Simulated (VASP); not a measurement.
# ScF3 (P4/mmm) in VASP: single point with r2SCAN

Aim: the single point of ScF3 with r2SCAN.

Everything below comes from runs of VASP 6.6.1. Logs are shortened: lines on timing, memory, paths and dates and some standing lists are left out, and cuts for length are marked.

**1. The cell of the first run**

Symmetry: P4/mmm, No. 123, tetragonal system. The conventional cell has a = 4.067 Å, b = 4.067 Å, c = 3.905 Å, α = 90.00°, β = 90.00°, γ = 90.00°. Sc (site symmetry 4/mmm) has 6 F at 1.95 to 2.03 Å within 2.6 Å. F (site symmetry mmm) has 2 Sc at 2.03 Å within 2.7 Å. Within 2.6 Å of F (site symmetry 4/mmm) lie 2 Sc at 1.95 Å.

**2. Single point, r2SCAN**

POSCAR

```
ScF3
1.0
    4.0674218995      0.0000000000      0.0000000000
    0.0000000000      4.0674218995      0.0000000000
    0.0000000000      0.0000000000      3.9047250235
Sc F
1 3
Direct
    0.0000000000      0.0000000000      0.0000000000
    0.5000000000      0.0000000000      0.0000000000
    0.0000000000      0.5000000000      0.0000000000
    0.0000000000      0.0000000000      0.5000000000
```

INCAR.step1

```
PREC     = Accurate       # precision mode
ENCUT    = 520            # plane-wave cutoff, eV
ISMEAR   = 0              # smearing method
SIGMA    = 0.05           # smearing width, eV
LREAL    = F              # projectors in reciprocal space
LASPH    = T              # aspherical terms in the spheres
NELM     = 100            # most SCF steps
NBANDS   = 24             # bands
GGA      = PE             # functional
ALGO     = Normal         # electronic algorithm
EDIFF    = 1E-4           # SCF threshold, eV
LWAVE    = T              # write WAVECAR
LCHARG   = F              # write CHGCAR
```

INCAR.step2

```
PREC     = Accurate       # precision mode
ENCUT    = 520            # plane-wave cutoff, eV
EDIFF    = 1E-7           # SCF threshold, eV
ISMEAR   = 0              # smearing method
SIGMA    = 0.05           # smearing width, eV
LREAL    = F              # projectors in reciprocal space
LASPH    = T              # aspherical terms in the spheres
NELM     = 100            # most SCF steps
ALGO     = Normal         # electronic algorithm
ISIF     = 2              # what is computed and relaxed
LWAVE    = F              # write WAVECAR
LCHARG   = F              # write CHGCAR
METAGGA  = R2SCAN         # meta-GGA
LMIXTAU  = T            
NBANDS   = 24             # bands
ISTART   = 1
```

KPOINTS

```
Automatic mesh
0
Gamma
  6 6 6
```

Potentials or basis: VASP PAW PBE potentials, release 64 (Sc_sv, F).

Launch:

```sh
cat potpaw_PBE.64/Sc_sv/POTCAR potpaw_PBE.64/F/POTCAR > POTCAR
cp INCAR.step1 INCAR
mpirun -np 1 vasp_std > vasp.out
cp INCAR.step2 INCAR
mpirun -np 1 vasp_std > vasp.out
```

OUTCAR:

```text
PREC = Accurate
   ENCUT = 520
   EDIFF = 1E-7
   ISMEAR = 0
   LREAL = F
   LASPH = T
   NELM = 100
   ISIF = 2
   METAGGA = R2SCAN
   ISTART = 1

 ion  position               nearest neighbor table
   1  0.000  0.000  0.000-   4 1.95   4 1.95   2 2.03   3 2.03   3 2.03   2 2.03
   2  0.500  0.000  0.000-   1 2.03   1 2.03
   3  0.000  0.500  0.000-   1 2.03   1 2.03
   4  0.000  0.000  0.500-   1 1.95   1 1.95

  LATTYP: Found a simple tetragonal cell.
 ALAT       =     4.0674218995
 C/A-ratio  =     0.9600000000

  Lattice vectors:

 A1 = (   4.0674218995,   0.0000000000,   0.0000000000)
 A2 = (   0.0000000000,   4.0674218995,   0.0000000000)
 A3 = (   0.0000000000,   0.0000000000,   3.9047250235)

Analysis of symmetry for initial positions (statically):
=====================================================================
 Subroutine PRICEL returns:
 Original cell was already a primitive cell.

 Routine SETGRP: Setting up the symmetry group for a
 simple tetragonal supercell.

 Subroutine GETGRP returns: Found 16 space group operations
 (whereof 16 operations were pure point group operations)
 out of a pool of 16 trial point group operations.

The static configuration has the point symmetry D_4h.

Analysis of symmetry for dynamics (positions and initial velocities):
=====================================================================
 Subroutine PRICEL returns:
 Original cell was already a primitive cell.

 Routine SETGRP: Setting up the symmetry group for a
 simple tetragonal supercell.

 Subroutine GETGRP returns: Found 16 space group operations
 (whereof 16 operations were pure point group operations)
 out of a pool of 16 trial point group operations.

The dynamic configuration has the point symmetry D_4h.

 Subroutine INISYM returns: Found 16 space group operations
 (whereof 16 operations are pure point group operations),
 and found     1 'primitive' translations

----------------------------------------------------------------------------------------

                                     Primitive cell

  volume of cell :      64.5995

  direct lattice vectors                    reciprocal lattice vectors
     4.067421900  0.000000000  0.000000000     0.245855981  0.000000000  0.000000000
     0.000000000  4.067421900  0.000000000     0.000000000  0.245855981  0.000000000
     0.000000000  0.000000000  3.904725024     0.000000000  0.000000000  0.256099980

  length of vectors
     4.067421900  4.067421900  3.904725024     0.245855981  0.245855981  0.256099980

  position of ions in fractional coordinates (direct lattice)
     0.000000000  0.000000000  0.000000000
     0.500000000  0.000000000  0.000000000
     0.000000000  0.500000000  0.000000000
     0.000000000  0.000000000  0.500000000

  ion indices of the primitive-cell ions
   primitive index   ion index
                 1           1
                 2           2
                 3           3
                 4           4

----------------------------------------------------------------------------------------

 KPOINTS: Automatic mesh

Automatic generation of k-mesh.
 Grid dimensions read from file:
 generate k-points for:    6    6    6

 Generating k-lattice:

  Cartesian coordinates                     Fractional coordinates (reciprocal lattice)
     0.040975997  0.000000000  0.000000000     0.166666667  0.000000000  0.000000000
     0.000000000  0.040975997  0.000000000     0.000000000  0.166666667  0.000000000
     0.000000000  0.000000000  0.042683330     0.000000000  0.000000000  0.166666667

  Length of vectors
     0.040975997  0.040975997  0.042683330

  Shift w.r.t. Gamma in fractional coordinates (k-lattice)
     0.000000000  0.000000000  0.000000000

 Subroutine IBZKPT returns following result:
 ===========================================

 Found     40 irreducible k-points:

 Following reciprocal coordinates:
            Coordinates               Weight
  0.000000  0.000000  0.000000      1.000000
  0.166667  0.000000  0.000000      4.000000
  0.333333  0.000000  0.000000      4.000000
  0.500000  0.000000  0.000000      2.000000
  0.166667  0.166667  0.000000      4.000000
  0.333333  0.166667  0.000000      8.000000
[... 16 lines left out ...]
  0.333333  0.000000  0.333333      8.000000
  0.500000  0.000000  0.333333      4.000000
 [... further k-points ...]
   k-points           NKPTS =     40   k-points in BZ     NKDIM =     40   number of bands    NBANDS=     24
   number of dos      NEDOS =    301   number of ions     NIONS =      4
   total plane-waves  NPLWV =  27000
   dimension x,y,z NGX =    30 NGY =   30 NGZ =   30
   dimension x,y,z NGXF=    60 NGYF=   60 NGZF=   60
   ions per type =               1   3
   NGX,Y,Z   is equivalent  to a cutoff of  12.26, 12.26, 12.77 a.u.
   NGXF,Y,Z  is equivalent  to a cutoff of  24.52, 24.52, 25.55 a.u.
 SYSTEM =  unknown system
   PREC   = accura    normal or accurate (medium, high low for compatibility)
   ISTART =      1    job   : 0-new  1-cont  2-samecut
   ICHARG =      0    charge: 1-file 2-atom 10-const
   ISPIN  =      1    spin polarized calculation?
   LNONCOLLINEAR =      F non collinear calculations
   LSORBIT =      F    spin-orbit coupling
   LASPH  =      T    aspherical Exc in radial PAW
   ENCUT  =  520.0 eV  38.22 Ry    6.18 a.u.   7.56  7.56  7.26*2*pi/ulx,y,z
   NELM   =    100;   NELMIN=  2; NELMDL=  0     # of ELM steps
   EDIFF  = 0.1E-06   stopping-criterion for ELM
   LREAL  =      F    real-space projection
   EDIFFG = 0.1E-05   stopping-criterion for IOM
   NSW    =      0    number of steps for IOM
   IBRION =     -1    ionic relax: 0-MD 1-quasi-New 2-CG
   NFREE  =      0    steps in history (QN), initial steepest desc. (CG)
   ISIF   =      2    stress and relaxation
   ISYM   =      2    0-nonsym 1-usesym 2-fastsym
   POTIM  = 0.5000    time-step for ionic-motion
   TEBEG  =    0.0;   TEEND  =   0.0 temperature during run
   PSTRESS=    0.0 pullay stress
   NELECT =      32.0000    total number of electrons
   NUPDOWN=      -1.0000    fix difference up-down
   EMIN   =  10.00;   EMAX   =-10.00  energy-range for DOS
   EFERMI =   0.00;   METHOD = LEGACY
   ISMEAR =     0;   SIGMA  =   0.05  broadening in eV -4-tet -1-fermi 0-gaus
   EFERMI_NEDOS =   21; number of points for ismear=-14 and -15
   IALGO  =     38    algorithm
   IMIX   =      4    mixing-type and parameters
     AMIX     =   0.40;   BMIX     =  1.00
     AMIX_MAG =   1.60;   BMIX_MAG =  1.00
  volume/ion in A,a.u.               =      16.15       108.98
  Fermi-wavevector in a.u.,A,eV,Ry     =   1.295334  2.447827 22.829091  1.677891
  Thomas-Fermi vector in A             =   2.426861
   LORBIT       =      0    0 simple, 1 ext, 2 COOP (PROOUT), +10 PAW based schemes
   METAGGA = R2SCAN    functional components
   LHFCALC =     F    Hartree Fock is set to
   AEXX    =    0.0000 exact exchange contribution
   IVDW    =     0    specifies the selected vdW correction
   LEPSILON=     F    determine dielectric tensor
   LRPA    =     F    only Hartree local field effects (RPA)
 non-spin polarized calculation
 Gauss-broadening in eV      SIGMA  =   0.05
  energy-cutoff  :      520.00
  volume of cell :       64.60
 maximum number of plane-waves:      1763
   NGX = 15   NGY = 15   NGZ = 15

 number of electron      31.9999991 magnetization

 Free energy of the ion-electron system (eV)
  ---------------------------------------------------
  ext. energy  EPLUGINS =         0.00000000
  ---------------------------------------------------
  free energy    TOTEN  =       -37.55825765 eV

  energy without entropy =      -37.55825765  energy(sigma->0) =      -37.55825765

 E-fermi :  -3.5954     XC(G=0):  -8.6564

 val. band max:       -3.9387054571   @ k =   0.5000   0.5000   0.5000
 cond. band min:       3.0070663251   @ k =   0.0000   0.0000   0.0000
 fundamental gap:      6.9457717822
 Fermi energy:        -3.5954008798

 k-point     1 :       0.0000    0.0000    0.0000
  band No.  band energies     occupation
      1     -51.6140      2.00000
      2     -29.3917      2.00000
      3     -29.2794      2.00000
      4     -29.2794      2.00000
      5     -25.5759      2.00000
      6     -24.9513      2.00000
[... 16 lines left out ...]
     23      12.9692      0.00000
     24      13.1245      0.00000

 k-point     2 :       0.1667    0.0000    0.0000
  band No.  band energies     occupation
      1     -51.6130      2.00000
      2     -29.3996      2.00000
      3     -29.3909      2.00000
      4     -29.2786      2.00000
      5     -25.5696      2.00000
      6     -24.8975      2.00000
[... 16 lines left out ...]
     23      11.3545      0.00000
     24      13.3431      0.00000

 k-point     3 :       0.3333    0.0000    0.0000
  band No.  band energies     occupation
      1     -51.6109      2.00000
      2     -29.6151      2.00000
      3     -29.3891      2.00000
      4     -29.2768      2.00000
      5     -25.5618      2.00000
      6     -24.8808      2.00000
[... 16 lines left out ...]
     23       9.4911      0.00000
     24      13.9795      0.00000

 k-point     4 :       0.5000    0.0000    0.0000
  band No.  band energies     occupation
      1     -51.6098      2.00000
      2     -29.7130      2.00000
      3     -29.3882      2.00000
      4     -29.2759      2.00000
      5     -25.5592      2.00000
      6     -24.8777      2.00000
[... 16 lines left out ...]
     23       8.3595      0.00000
     24      14.3645      0.00000

 k-point     5 :       0.1667    0.1667    0.0000
  band No.  band energies     occupation
      1     -51.6120      2.00000
      2     -29.3999      2.00000
      3     -29.3975      2.00000
      4     -29.3900      2.00000
      5     -25.5637      2.00000
      6     -24.7259      2.00000
[... 451 lines left out ...]
 k-point    22 :       0.1667    0.0000    0.3333
  band No.  band energies     occupation
      1     -51.6069      2.00000
      2     -29.9707      2.00000
      3     -29.3945      2.00000
      4     -29.2737      2.00000
      5     -24.9135      2.00000
      6     -24.6554      2.00000
[... 16 lines left out ...]
     23      10.0915      0.00000
     24      12.2792      0.00000

 k-point    23 :       0.3333    0.0000    0.3333
  band No.  band energies     occupation
      1     -51.6048      2.00000
      2     -29.9685      2.00000
      3     -29.6094      2.00000
      4     -29.2719      2.00000
      5     -24.8913      2.00000
      6     -24.5306      2.00000
[... 16 lines left out ...]
     23      10.3090      0.00000
     24      10.7707      0.00000

 k-point    24 :       0.5000    0.0000    0.3333
  band No.  band energies     occupation
      1     -51.6037      2.00000
      2     -29.9674      2.00000
      3     -29.7071      2.00000
      4     -29.2711      2.00000
      5     -24.8874      2.00000
      6     -24.5289      2.00000
[... 16 lines left out ...]
     23       9.2528      0.00000
     24      11.1519      0.00000

 [... further k-points ...]
[... 5 lines left out ...]
  --------------------------------------------------------------------------------------
  -------------------------------------------------------------------------------------
  Total       -0.4506867     -0.4506867      4.0611729      0.0000000     -0.0000000      0.0000000
  in kB      -11.1778028    -11.1778028    100.7240464      0.0000000     -0.0000000      0.0000000
  external PRESSURE =      26.1228136 kB  Pullay stress =       0.0000000 kB

 VOLUME and BASIS-vectors are now :
 -----------------------------------------------------------------------------
  energy-cutoff  :      520.00
  volume of cell :       64.60
      direct lattice vectors                 reciprocal lattice vectors
     4.067421900  0.000000000  0.000000000     0.245855981  0.000000000  0.000000000
     0.000000000  4.067421900  0.000000000     0.000000000  0.245855981  0.000000000
     0.000000000  0.000000000  3.904725024     0.000000000  0.000000000  0.256099980

 POSITION                                       TOTAL-FORCE (eV/Angst)
 -----------------------------------------------------------------------------------
      0.00000      0.00000      0.00000         0.000000      0.000000      0.000000
      2.03371      0.00000      0.00000         0.000000      0.000000      0.000000
      0.00000      2.03371      0.00000         0.000000      0.000000      0.000000
      0.00000      0.00000      1.95236         0.000000      0.000000      0.000000
 -----------------------------------------------------------------------------------
    total drift:                               -0.000000      0.000000      0.000000

  FREE ENERGIE OF THE ION-ELECTRON SYSTEM (eV)
  ---------------------------------------------------
  free  energy   TOTEN  =       -37.5582576484 eV

  energy  without entropy=      -37.5582576484  energy(sigma->0) =      -37.55825765
```

It took 3.3 min on 1 thread of AMD EPYC 7R13 (Zen 3), shared host; peak memory 0.17 GiB.

What came out:

| Item | Value |
| --- | --- |
| Free energy | -37.5583 eV |
| Pressure | 2.6 GPa |
| Band gap on the k mesh | 6.95 eV (least direct gap 7.47 eV) |

Caveat: the stress differs along the axes, from -1 to 10 GPa; the PAW data sets were made with another functional, which shifts forces and pressure a little.
